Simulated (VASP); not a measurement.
# MnHg (Pm-3m) in VASP: further runs

Runs on MnHg. Level: LDA. Tasks: single point.

Everything below comes from runs of VASP 6.6.1. Logs are shortened: lines on timing, memory, paths and dates and some standing lists are left out, and cuts for length are marked.

## Step 1: The structure

The structure is cubic, space group Pm-3m (No. 221). The conventional cell has a = 3.315 Å, b = 3.315 Å, c = 3.315 Å, α = 90.00°, β = 90.00°, γ = 90.00°. Mn (site symmetry m-3m) has 8 Hg at 2.87 Å as nearest neighbours. Hg (site symmetry m-3m) is surrounded by 8 Mn at 2.87 Å.

## Step 2: Single point, LDA, collinear spin, typed start

Contents of INCAR:

```
SYSTEM = MnHg
PREC = Accurate
ENCUT = 520
EDIFF = 1E-6
ISMEAR = -1
SIGMA = 0.1
LREAL = .FALSE.
LASPH = .TRUE.
NELM = 150
ALGO = Normal
ISIF = 2
LWAVE = .FALSE.
LCHARG = .FALSE.
ISPIN = 2
MAGMOM = 3.836 0
LORBIT = 11
NUPDOWN = 3.836
LMAXMIX = 4
NBANDS = 24
```

Contents of KPOINTS:

```
regular mesh
0
G
  8 8 8
  0 0 0
```

Contents of POSCAR:

```
MnHg
1.0
    3.3150000000      0.0000000000      0.0000000000
    0.0000000000      3.3150000000      0.0000000000
    0.0000000000      0.0000000000      3.3150000000
Mn Hg
1 1
Direct
    0.5000000000      0.5000000000      0.5000000000
    0.0000000000      0.0000000000      0.0000000000
```

Potentials or basis: VASP PAW LDA potentials, release 64 (Mn_pv, Hg).

Launch:

```bash
cat potpaw_LDA.64/Mn_pv/POTCAR potpaw_LDA.64/Hg/POTCAR > POTCAR
mpirun -np 1 vasp_std > vasp.out
```

OUTCAR:

```text
SYSTEM = MnHg
   PREC = Accurate
   ENCUT = 520
   EDIFF = 1E-6
   ISMEAR = -1
   LREAL = .FALSE.
   LASPH = .TRUE.
   NELM = 150
   ISIF = 2
   ISPIN = 2
   LORBIT = 11
   NUPDOWN = 3.836

 ion  position               nearest neighbor table
   1  0.500  0.500  0.500-   2 2.87   2 2.87   2 2.87   2 2.87   2 2.87   2 2.87   2 2.87   2 2.87

   2  0.000  0.000  0.000-   1 2.87   1 2.87   1 2.87   1 2.87   1 2.87   1 2.87   1 2.87   1 2.87

  LATTYP: Found a simple cubic cell.
 ALAT       =     3.3150000000

  Lattice vectors:

 A1 = (   3.3150000000,   0.0000000000,   0.0000000000)
 A2 = (   0.0000000000,   3.3150000000,   0.0000000000)
 A3 = (   0.0000000000,   0.0000000000,   3.3150000000)

Analysis of symmetry for initial positions (statically):
=====================================================================
 Subroutine PRICEL returns:
 Original cell was already a primitive cell.

 Routine SETGRP: Setting up the symmetry group for a
 simple cubic supercell.

 Subroutine GETGRP returns: Found 48 space group operations
[... 9 lines left out ...]

 Routine SETGRP: Setting up the symmetry group for a
 simple cubic supercell.

 Subroutine GETGRP returns: Found 48 space group operations
 (whereof 48 operations were pure point group operations)
 out of a pool of 48 trial point group operations.

The dynamic configuration has the point symmetry O_h .

Analysis of structural, dynamic, and magnetic symmetry:
=====================================================================
 Subroutine PRICEL returns:
 Original cell was already a primitive cell.

 Routine SETGRP: Setting up the symmetry group for a
 simple cubic supercell.

 Subroutine GETGRP returns: Found 48 space group operations
 (whereof 48 operations were pure point group operations)
 out of a pool of 48 trial point group operations.

The overall configuration has the point symmetry O_h .

 Subroutine INISYM returns: Found 48 space group operations
[... 5 lines left out ...]
                                     Primitive cell

  volume of cell :      36.4293

  direct lattice vectors                    reciprocal lattice vectors
     3.315000000  0.000000000  0.000000000     0.301659125  0.000000000  0.000000000
     0.000000000  3.315000000  0.000000000     0.000000000  0.301659125  0.000000000
     0.000000000  0.000000000  3.315000000     0.000000000  0.000000000  0.301659125

  length of vectors
     3.315000000  3.315000000  3.315000000     0.301659125  0.301659125  0.301659125

  position of ions in fractional coordinates (direct lattice)
     0.500000000  0.500000000  0.500000000
     0.000000000  0.000000000  0.000000000

  ion indices of the primitive-cell ions
   primitive index   ion index
                 1           1
                 2           2

----------------------------------------------------------------------------------------

 KPOINTS: regular mesh

Automatic generation of k-mesh.
 Grid dimensions read from file:
 generate k-points for:    8    8    8

 Generating k-lattice:

  Cartesian coordinates                     Fractional coordinates (reciprocal lattice)
     0.037707391  0.000000000  0.000000000     0.125000000  0.000000000  0.000000000
     0.000000000  0.037707391  0.000000000     0.000000000  0.125000000  0.000000000
     0.000000000  0.000000000  0.037707391     0.000000000  0.000000000  0.125000000

  Length of vectors
     0.037707391  0.037707391  0.037707391

  Shift w.r.t. Gamma in fractional coordinates (k-lattice)
     0.000000000  0.000000000  0.000000000

 Subroutine IBZKPT returns following result:
 ===========================================

 Found     35 irreducible k-points:

 Following reciprocal coordinates:
            Coordinates               Weight
  0.000000  0.000000  0.000000      1.000000
  0.125000  0.000000  0.000000      6.000000
  0.250000  0.000000  0.000000      6.000000
  0.375000  0.000000  0.000000      6.000000
  0.500000  0.000000  0.000000      3.000000
  0.125000  0.125000  0.000000     12.000000
[... 16 lines left out ...]
  0.375000  0.375000  0.125000     24.000000
  0.500000  0.375000  0.125000     24.000000
 [... further k-points ...]
   k-points           NKPTS =     35   k-points in BZ     NKDIM =     35   number of bands    NBANDS=     24
   number of dos      NEDOS =    301   number of ions     NIONS =      2
   total plane-waves  NPLWV =  21952
   dimension x,y,z NGX =    28 NGY =   28 NGZ =   28
   dimension x,y,z NGXF=    56 NGYF=   56 NGZF=   56
   ions per type =               1   1
   NGX,Y,Z   is equivalent  to a cutoff of  14.04, 14.04, 14.04 a.u.
   NGXF,Y,Z  is equivalent  to a cutoff of  28.08, 28.08, 28.08 a.u.
 SYSTEM =  MnHg
   PREC   = accura    normal or accurate (medium, high low for compatibility)
   ISTART =      0    job   : 0-new  1-cont  2-samecut
   ICHARG =      2    charge: 1-file 2-atom 10-const
   ISPIN  =      2    spin polarized calculation?
   LNONCOLLINEAR =      F non collinear calculations
   LSORBIT =      F    spin-orbit coupling
   LASPH  =      T    aspherical Exc in radial PAW
   ENCUT  =  520.0 eV  38.22 Ry    6.18 a.u.   6.16  6.16  6.16*2*pi/ulx,y,z
   NELM   =    150;   NELMIN=  2; NELMDL= -5     # of ELM steps
   EDIFF  = 0.1E-05   stopping-criterion for ELM
   LREAL  =      F    real-space projection
   EDIFFG = 0.1E-04   stopping-criterion for IOM
   NSW    =      0    number of steps for IOM
   IBRION =     -1    ionic relax: 0-MD 1-quasi-New 2-CG
   NFREE  =      0    steps in history (QN), initial steepest desc. (CG)
   ISIF   =      2    stress and relaxation
   ISYM   =      2    0-nonsym 1-usesym 2-fastsym
   POTIM  = 0.5000    time-step for ionic-motion
   TEBEG  =    0.0;   TEEND  =   0.0 temperature during run
   PSTRESS=    0.0 pullay stress
   NELECT =      25.0000    total number of electrons
   NUPDOWN=       3.8360    fix difference up-down
   EMIN   =  10.00;   EMAX   =-10.00  energy-range for DOS
   EFERMI =   0.00;   METHOD = LEGACY
   ISMEAR =    -1;   SIGMA  =   0.10  broadening in eV -4-tet -1-fermi 0-gaus
   EFERMI_NEDOS =   21; number of points for ismear=-14 and -15
   IALGO  =     38    algorithm
   IMIX   =      4    mixing-type and parameters
     AMIX     =   0.40;   BMIX     =  1.00
     AMIX_MAG =   1.60;   BMIX_MAG =  1.00
  volume/ion in A,a.u.               =      18.21       122.92
  Fermi-wavevector in a.u.,A,eV,Ry     =   1.444014  2.728790 28.370534  2.085175
  Thomas-Fermi vector in A             =   2.562356
   LORBIT       =     11    0 simple, 1 ext, 2 COOP (PROOUT), +10 PAW based schemes
   GGA     = CA    functional components
   LHFCALC =     F    Hartree Fock is set to
   AEXX    =    0.0000 exact exchange contribution
   IVDW    =     0    specifies the selected vdW correction
   LEPSILON=     F    determine dielectric tensor
   LRPA    =     F    only Hartree local field effects (RPA)
 spin polarized calculation
  energy-cutoff  :      520.00
  volume of cell :       36.43
 maximum number of plane-waves:       992
 NGX is ok and might be reduce to    28
   NGX = 13   NGY = 13   NGZ = 13

 number of electron      25.0000011 magnetization       3.8360005

 Free energy of the ion-electron system (eV)
  ---------------------------------------------------
  ext. energy  EPLUGINS =         0.00000000
  ---------------------------------------------------
  free energy    TOTEN  =        -9.90997346 eV

  energy without entropy =       -9.84876753  energy(sigma->0) =       -9.87937049

 E-fermi :   5.1170     XC(G=0): -11.9922

 val. band max:        5.2358418413   @ k =   0.3750   0.2500   0.1250
 cond. band min:       5.1233569550   @ k =   0.3750   0.2500   0.0000
 fundamental gap:     -0.1124848862
 Fermi energy:         5.2616347341

 spin component 1

 k-point     1 :       0.0000    0.0000    0.0000
  band No.  band energies     occupation
      1     -44.1905      1.00000
      2     -44.1905      1.00000
      3     -44.1905      1.00000
      4      -4.3996      1.00000
      5      -2.9872      1.00000
      6      -2.9872      1.00000
[... 16 lines left out ...]
     23      22.2982      0.00000
     24      26.0003      0.00000

 k-point     2 :       0.1250    0.0000    0.0000
  band No.  band energies     occupation
      1     -44.1931      1.00000
      2     -44.1904      1.00000
      3     -44.1904      1.00000
      4      -4.1597      1.00000
      5      -2.9477      1.00000
      6      -2.8701      1.00000
[... 16 lines left out ...]
     23      22.1879      0.00000
     24      23.5407      0.00000

 k-point     3 :       0.2500    0.0000    0.0000
  band No.  band energies     occupation
      1     -44.1992      1.00000
      2     -44.1900      1.00000
      3     -44.1900      1.00000
      4      -3.5579      1.00000
      5      -2.8487      1.00000
      6      -2.4568      1.00000
[... 16 lines left out ...]
     23      20.6981      0.00000
     24      21.2817      0.00000
[... 514 lines left out ...]
 k-point    23 :       0.3750    0.3750    0.1250
  band No.  band energies     occupation
      1     -44.2036      1.00000
      2     -44.2035      1.00000
      3     -44.1909      1.00000
      4      -2.9645      1.00000
      5      -2.5881      1.00000
      6      -2.3179      1.00000
[... 16 lines left out ...]
     23      23.6826      0.00000
     24      25.0610      0.00000

 k-point    24 :       0.5000    0.3750    0.1250
  band No.  band energies     occupation
      1     -44.2060      1.00000
      2     -44.2033      1.00000
      3     -44.1907      1.00000
      4      -3.0521      1.00000
      5      -2.5811      1.00000
      6      -2.3744      1.00000
[... 16 lines left out ...]
     23      23.1600      0.00000
     24      25.6966      0.00000

 [... further k-points ...]

 spin component 2

 k-point     1 :       0.0000    0.0000    0.0000
  band No.  band energies     occupation
      1     -40.5965      1.00000
      2     -40.5965      1.00000
      3     -40.5965      1.00000
      4      -4.0992      1.00000
      5      -2.9311      1.00000
      6      -2.9311      1.00000
[... 16 lines left out ...]
     23      22.5251      0.00000
     24      26.7389      0.00000

 k-point     2 :       0.1250    0.0000    0.0000
  band No.  band energies     occupation
      1     -40.5997      1.00000
      2     -40.5964      1.00000
      3     -40.5964      1.00000
      4      -3.8632      1.00000
      5      -2.8997      1.00000
      6      -2.8122      1.00000
[... 16 lines left out ...]
     23      22.5084      0.00000
     24      24.1100      0.00000

 k-point     3 :       0.2500    0.0000    0.0000
  band No.  band energies     occupation
      1     -40.6073      1.00000
      2     -40.5959      1.00000
      3     -40.5959      1.00000
      4      -3.3190      1.00000
      5      -2.8222      1.00000
      6      -2.3424      1.00000
[... 16 lines left out ...]
     23      21.3530      0.00000
     24      21.9623      0.00000
[... 514 lines left out ...]
 k-point    23 :       0.3750    0.3750    0.1250
  band No.  band energies     occupation
      1     -40.6127      1.00000
      2     -40.6125      1.00000
      3     -40.5969      1.00000
      4      -2.8354      1.00000
      5      -2.5255      1.00000
      6      -2.2203      1.00000
[... 16 lines left out ...]
     23      24.1942      0.00000
     24      25.7540      0.00000

 k-point    24 :       0.5000    0.3750    0.1250
  band No.  band energies     occupation
      1     -40.6156      1.00000
      2     -40.6123      1.00000
      3     -40.5967      1.00000
      4      -2.9217      1.00000
      5      -2.5115      1.00000
      6      -2.2799      1.00000
[... 16 lines left out ...]
     23      23.7957      0.00000
     24      26.4392      0.00000

 [... further k-points ...]
[... 5 lines left out ...]
  --------------------------------------------------------------------------------------
  -------------------------------------------------------------------------------------
  Total       -2.0264269     -2.0264269     -2.0264269      0.0000000      0.0000000     -0.0000000
  in kB      -89.1232310    -89.1232310    -89.1232310      0.0000000      0.0000000     -0.0000000
  external PRESSURE =     -89.1232310 kB  Pullay stress =       0.0000000 kB

 VOLUME and BASIS-vectors are now :
 -----------------------------------------------------------------------------
  energy-cutoff  :      520.00
  volume of cell :       36.43
      direct lattice vectors                 reciprocal lattice vectors
     3.315000000  0.000000000  0.000000000     0.301659125  0.000000000  0.000000000
     0.000000000  3.315000000  0.000000000     0.000000000  0.301659125  0.000000000
     0.000000000  0.000000000  3.315000000     0.000000000  0.000000000  0.301659125

 POSITION                                       TOTAL-FORCE (eV/Angst)
 -----------------------------------------------------------------------------------
      1.65750      1.65750      1.65750         0.000000      0.000000      0.000000
      0.00000      0.00000      0.00000         0.000000      0.000000      0.000000
 -----------------------------------------------------------------------------------
    total drift:                                0.000000      0.000000      0.000000

  FREE ENERGIE OF THE ION-ELECTRON SYSTEM (eV)
  ---------------------------------------------------
  free  energy   TOTEN  =        -9.9099734597 eV

  energy  without entropy=       -9.8487675278  energy(sigma->0) =       -9.87937049

 total charge

# of ion       s       p       d       tot
------------------------------------------
    1        0.253   6.169   5.007  11.430
    2        0.819   0.509   9.254  10.582
--------------------------------------------------
tot          1.073   6.679  14.261  22.012

 magnetization (x)

# of ion       s       p       d       tot
------------------------------------------
    1        0.021   0.013   3.652   3.686
    2       -0.036  -0.038   0.045  -0.029
--------------------------------------------------
tot         -0.015  -0.025   3.698   3.657
```

It took 44 s on 1 thread of Intel Xeon Platinum 8375C at 2.90GHz (Ice Lake), shared host; peak memory 0.18 GiB.

Results:

- Free energy: -9.9100 eV
- Pressure: -8.9 GPa
- Net moment: 3.84 μB per cell
- Site moments: Mn +3.69; Hg -0.03 μB
- Valence electrons inside the program's atomic spheres: Mn 11.43; Hg 10.58

Caveat: the total moment is fixed, so each spin has its own Fermi level.

(Part 1 of 2 ends here.)
